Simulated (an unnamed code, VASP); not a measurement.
# Cu2O (Cuprite): VASP beside the unnamed code, part 2 of 2

Aim: how closely do two programs agree when they are given the same cell, functional and k mesh? The cell is taken from a series of runs on this material, whose earlier steps may have relaxed, scaled, displaced or heated it; both programs get it as it stands.

VASP 6.6.1 and the unnamed code.

So far: Set-up; VASP: zone-centre phonons, PBE.

## (3) the unnamed code: zone-centre phonons, PBE

Level of this step: the unnamed code beside VASP: Kohn-Sham DFT, plane waves, PBE (unnamed code).

The unnamed code runs on its PAW soft_1 files.

The same cell, functional and mesh now go to the unnamed code, which takes its cutoff from its data sets.

Contents of input.yaml:

```yaml
crystal:
  lattice:
    - [4.2989022267, 0.0, 0.0]
    - [0.0, 4.2989022267, 0.0]
    - [0.0, 0.0, 4.2989022267]
  atoms:
    - { symbol: Cu, position: [0.25, 0.25, 0.25] }
    - { symbol: Cu, position: [0.25, 0.75, 0.75] }
    - { symbol: Cu, position: [0.75, 0.75, 0.25] }
    - { symbol: Cu, position: [0.75, 0.25, 0.75] }
    - { symbol: O, position: [0.0, 0.0, 0.0] }
    - { symbol: O, position: [0.5, 0.5, 0.5] }
kpoints:
  mp_grid: { grid: [8, 8, 8] }
hamiltonian:
  xc: pbe
  pseudopotentials: { kind: paw, paw: { folder: soft_1 } }
scf:
  occupations: { method: fixed }
output:
  eigenvalues: true
phonons:
  method: dfpt
```

Command:

```
$ dft run input.yaml --threads 8 --pin off --max-ram 16384MiB --backend cpu --events-out ev --progress --plain --runs-dir out
```

Numbers of over 12 decimals in the logs are rounded to 6 here.

What it wrote:

```text
Engine: dft, x86_64-unknown-linux-gnu
Pseudopotentials: kind: paw
Pseudopotential: Cu, paw, valence charge 19, recommended cutoff 420 eV (normal), soft_1/Cu.paw
Pseudopotential: O, paw, valence charge 6, recommended cutoff 420 eV (normal), soft_1/O.paw
Functional definition: PBE
  parameter kappa = 0.804
  parameter beta = 0.066725
  exchange = pbe_x(kappa = kappa, mu = beta*pi^2/3)
  correlation = pbe_c(beta = beta)
Crystal: 6 atoms, lattice volume = 79.446 Å³
Basis set: ecut = 420 eV, 1551 PW (Γ), exchange–correlation on 60×60×60 points (8 copies of the dense FFT grid, shifted against one another)
Bands: 53, of which v1, the nominal top of the filled ones, is band 44 counted from 1 (43 counted from 0)
Symmetry: 48 space group operations
k-points: 150 of 512 (irreducible under 2 space group operations, time reversal used)
Non-local potential: Cu, projectors of the file, l = 0: 3, l = 1: 2, l = 2: 3, l = 3: 1
Non-local potential: O, projectors of the file, l = 0: 2, l = 1: 2, l = 2: 1
PAW form: soft (Blöchl's): semilocal exchange-correlation on the pseudo side does not see the compensation charge
PAW one-centre angular grid: Cu, 590 points (default); XC on 64 Gauss nodes
PAW one-centre angular grid: O, 110 points (default); XC on 64 Gauss nodes
Initial density: superposition of atomic densities (chi_scale 0.1, normalization cell, long waves kept (reshape's long-wave potential 0.00 eV rms))
Initial wavefunctions: pseudopotential atomic-orbital guess
Functional: x = pbe(κ = 0.804, μ = 0.219515), c = pbe(β = 0.066725)
SCF iter   1: F=—  HF=-27633.096683 eV  |F-HF|=—  |Δ(HF+E_count)|=         —  Δρ=7.03e-2  dr2=1.99e0  ethr=3.10e-3  ⟨swp⟩=4.0  Hψ=21664  notcnv=0  defer=687
preconditioner: auto → Resta (q_TF=auto, 2.775 Å⁻¹)  ε∞=11.3  [insulator: Δε(μ)=0.499 eV  Ē_g=9.700 eV  n_scr=26 (ndim 8)  ℏωp=31.2 eV  f_vac=0.006  ε∞_Penn≈11.3]
SCF iter   2: F=—  HF=-27632.951478 eV  |F-HF|=—  |Δ(HF+E_count)|=   1.45e-1  Δρ=2.65e-2  dr2=1.72e-1  ethr=2.26e-3  ⟨swp⟩=2.0  Hψ=13551  notcnv=0  defer=856
SCF iter   3: F=—  HF=-27633.045898 eV  |F-HF|=—  |Δ(HF+E_count)|=   9.44e-2  Δρ=2.25e-2  dr2=2.15e-1  ethr=1.95e-4  ⟨swp⟩=2.1  Hψ=11093  notcnv=0  defer=1029
SCF iter   4: F=—  HF=-27633.129405 eV  |F-HF|=—  |Δ(HF+E_count)|=   8.35e-2  Δρ=3.18e-2  dr2=4.25e-1  ethr=1.95e-4  ⟨swp⟩=2.0  Hψ=15886  notcnv=0  defer=990  recentre
SCF iter   5: F=—  HF=-27633.019804 eV  |F-HF|=—  |Δ(HF+E_count)|=   1.10e-1  Δρ=2.23e-3  dr2=2.12e-3  ethr=1.95e-4  ⟨swp⟩=2.0  Hψ=13848  notcnv=0  defer=1013
SCF iter   6: F=—  HF=-27633.023506 eV  |F-HF|=—  |Δ(HF+E_count)|=   3.70e-3  Δρ=1.04e-3  dr2=6.87e-4  ethr=2.41e-6  ⟨swp⟩=2.0  Hψ=13652  notcnv=0  defer=1035
SCF iter   7: F=—  HF=-27633.023856 eV  |F-HF|=—  |Δ(HF+E_count)|=   3.50e-4  Δρ=2.79e-4  dr2=6.67e-5  ethr=7.81e-7  ⟨swp⟩=2.0  Hψ=12011  notcnv=0  defer=1035
SCF iter   8: F=—  HF=-27633.023872 eV  |F-HF|=—  |Δ(HF+E_count)|=   1.64e-5  Δρ=1.34e-4  dr2=8.14e-6  ethr=7.58e-8  ⟨swp⟩=2.1  Hψ=11543  notcnv=0  defer=434
SCF iter   9: F=—  HF=-27633.023873 eV  |F-HF|=—  |Δ(HF+E_count)|=   3.98e-7  Δρ=1.48e-5  dr2=1.29e-7  ethr=9.25e-9  ⟨swp⟩=2.0  Hψ=8564  notcnv=0  defer=434
SCF iter  10: F=—  HF=-27633.023876 eV  |F-HF|=—  |Δ(HF+E_count)|=   3.20e-6  Δρ=7.12e-6  dr2=3.16e-8  ethr=1.47e-10  ⟨swp⟩=2.0  Hψ=11465  notcnv=0  defer=434
SCF iter  11: F=—  HF=-27633.023876 eV  |F-HF|=—  |Δ(HF+E_count)|=   9.30e-9  Δρ=1.44e-6  dr2=1.49e-9  ethr=3.59e-11  ⟨swp⟩=2.0  Hψ=8732  notcnv=0  defer=434
SCF iter  12: F=-27633.023876 eV  HF=-27633.023876 eV  |F-HF|=3.27e-11  |Δ(HF+E_count)|=  5.89e-10  Δρ=3.11e-7  dr2=4.22e-11  ethr=1.00e-12  ⟨swp⟩=9.8  Hψ=43413  notcnv=0
SCF 1 converged in 12 iterations: F = -27633.023876 eV  dr2 = 4.22e-11
  greatest PAW one-centre occupation: 1.000 electrons in one spin orbital (limit 2), on the Cu atom at site 3 (counted from 0), in its partial waves of l = 0
DFPT response loops at Γ: preconditioner auto → Resta (q_TF=auto, 2.775 Å⁻¹)  ε∞=11.3 (no band partly filled); β = 1.00, the filter's whole step (`scf.mixing.beta` (0.50) is not read by the response loops at its default; to damp them type it under 1.00, their step now; it binds the ground state too); Broyden in place of MSR1
SCF converged after 12 iterations
Free energy (F): -27633.023876 eV
Harris-Foulkes:  -27633.023876 eV  (|F-HF|=3.27e-11)
Internal energy: -27633.023876 eV  (E = F + TS)
E sigma→0 (E₀):  -27633.023876 eV
Fermi energy:    10.271322 eV
--- Per-component energies (eV) ---
  E_band       = -1884.949154
  E_kinetic    = 1373.347584
  E_local      = -21749.339141  (includes V_loc(G=0)·N_el)
  E_nonlocal   = 3689.534053
  E_hartree    = 9202.602195
  E_xc         = -411.005411
  E_vxc        = -528.099890  (∫ρ·V_xc dr)
  E_paw        = -7598.765587  (= ΣΔE_a)
  E_vpaw       = -3075.601734  (= ΣTr[D̂ρ^β])
  E_aug_tail   = 0.004825  (compensation charges beyond the density's cutoff)
  E_ewald      = -12139.402393
  E_smearing   = -0.000000  (= −TS)
  E_closure    = -0.000000  (closes the sum)
  Σ components = -27633.023876   (vs F -27633.023876, Δ=0.00e0)
--- Band table (eV; the first three rows and the last of 150) ---
  k-point 0: bands = [... 40 lower, 8.7809, 10.2713, 10.2713, 10.2713, 10.7431, 11.5781, 11.5781, 18.0137, ... 5 higher]
  k-point 1: bands = [... 40 lower, 8.7662, 9.7260, 10.2342, 10.2342, 10.8783, 11.8219, 12.1567, 17.7021, ... 5 higher]
  k-point 2: bands = [... 40 lower, 8.7845, 8.9786, 10.1282, 10.1282, 11.2647, 12.4642, 12.8419, 17.1998, ... 5 higher]
  k-point 149: bands = [... 40 lower, 9.3101, 9.7253, 9.7253, 9.7253, 12.7383, 12.7383, 12.7383, 15.0458, ... 5 higher]
--- Phonons (Γ-DFPT): 2 representative perturbations + reference, on 150 of 512 k-points (Σ response iterations 8) ---
  k mesh reduced under 2 symmetry operations, with k and −k counted as one. Each operation leaves every solved perturbation unchanged. A smaller set is not used because it would not reduce the number of displacements times k-points to solve
  ASR residual: 1.655e-4 → 0.000e0 eV/Å²; symmetrization residual: 1.423e-6 eV/Å²
  ASR residual per site (eV/Å²): 1.65e-4 1.65e-4 1.65e-4 1.65e-4 1.02e-4 1.02e-4
  Γ frequencies (cm⁻¹): 0.00 0.00 0.00 70.98 70.98 70.98 85.41 85.41 145.88 145.88 145.88 336.26 495.03 495.03 495.03 606.97 606.97 606.97
  non-analytic LO–TO correction: not included (Born effective charges unavailable; polar crystals: no LO–TO splitting at Γ)
```

It took 2.2 min on 8 threads of AMD EPYC (Zen 3), shared host; peak memory 2 GiB.

## (4) Differences

Known differences besides the potentials themselves: fixed occupations in the unnamed code, narrow Gaussian smearing in VASP; the data sets hold 88 valence electrons in the unnamed code (on its PAW soft_1 files) and 56 in VASP; the cutoff is 420 eV in the unnamed code and 600 eV in VASP. Total energies have different zeros and are not compared.

Both answers:

| quantity | unnamed code | VASP | difference |
| --- | --- | --- | --- |
| optical mode 1 to 3 (cm⁻¹) | 71.0 | 69.7 | +1.77 % |
| optical mode 4 to 5 (cm⁻¹) | 85.4 | 84.5 | +1.09 % |
| optical mode 6 to 8 (cm⁻¹) | 145.9 | 144.5 | +0.92 % |
| optical mode 9 (cm⁻¹) | 336.3 | 342.4 | -1.79 % |
| optical mode 10 to 12 (cm⁻¹) | 495.0 | 502.8 | -1.55 % |
| optical mode 13 to 15 (cm⁻¹) | 607.0 | 616.4 | -1.53 % |

Modes are paired by rising frequency, not by their patterns, so a pair may set unlike modes beside each other; they are those without the splitting of longitudinal modes.

## (5) What came out

```json
{
  "r.m.s. difference of the optical zone-centre modes, each program's sorted by frequency (zone-centre phonons, PBE)": "5.8 cm⁻¹",
  "difference in optical mode 9 (zone-centre phonons, PBE)": "-1.8 %"
}
```

What this shows: The r.m.s. difference of the optical zone-centre modes, each program's sorted by frequency is 5.8 cm⁻¹ (zone-centre phonons, PBE). The data sets hold unlike numbers of valence electrons (88 in the unnamed code and 56 in VASP), so part of the differences may come from the potentials. Among the rows given in per cent, the largest difference of the zone-centre phonons, PBE pair is in optical mode 9, -1.8 %. Such differences can come from data sets, numerical settings and the points named under the comparisons, not from the functional's error against experiment.

[Lines on the potential files, build, host, timing and source positions are cut from VASP's logs without a mark.]

[Logs are printed without paths, hosts, clocks, repeated set-up lines and the standing remarks that a program may print on its own settings, such as how far it seeks lower states.]

[Hosts, paths, dates, database ids (printed as entryN), source tags and the programs' standing remarks are cut or masked in the printed files.]

[VASP runs that did not converge can be left out without a line of their own.]
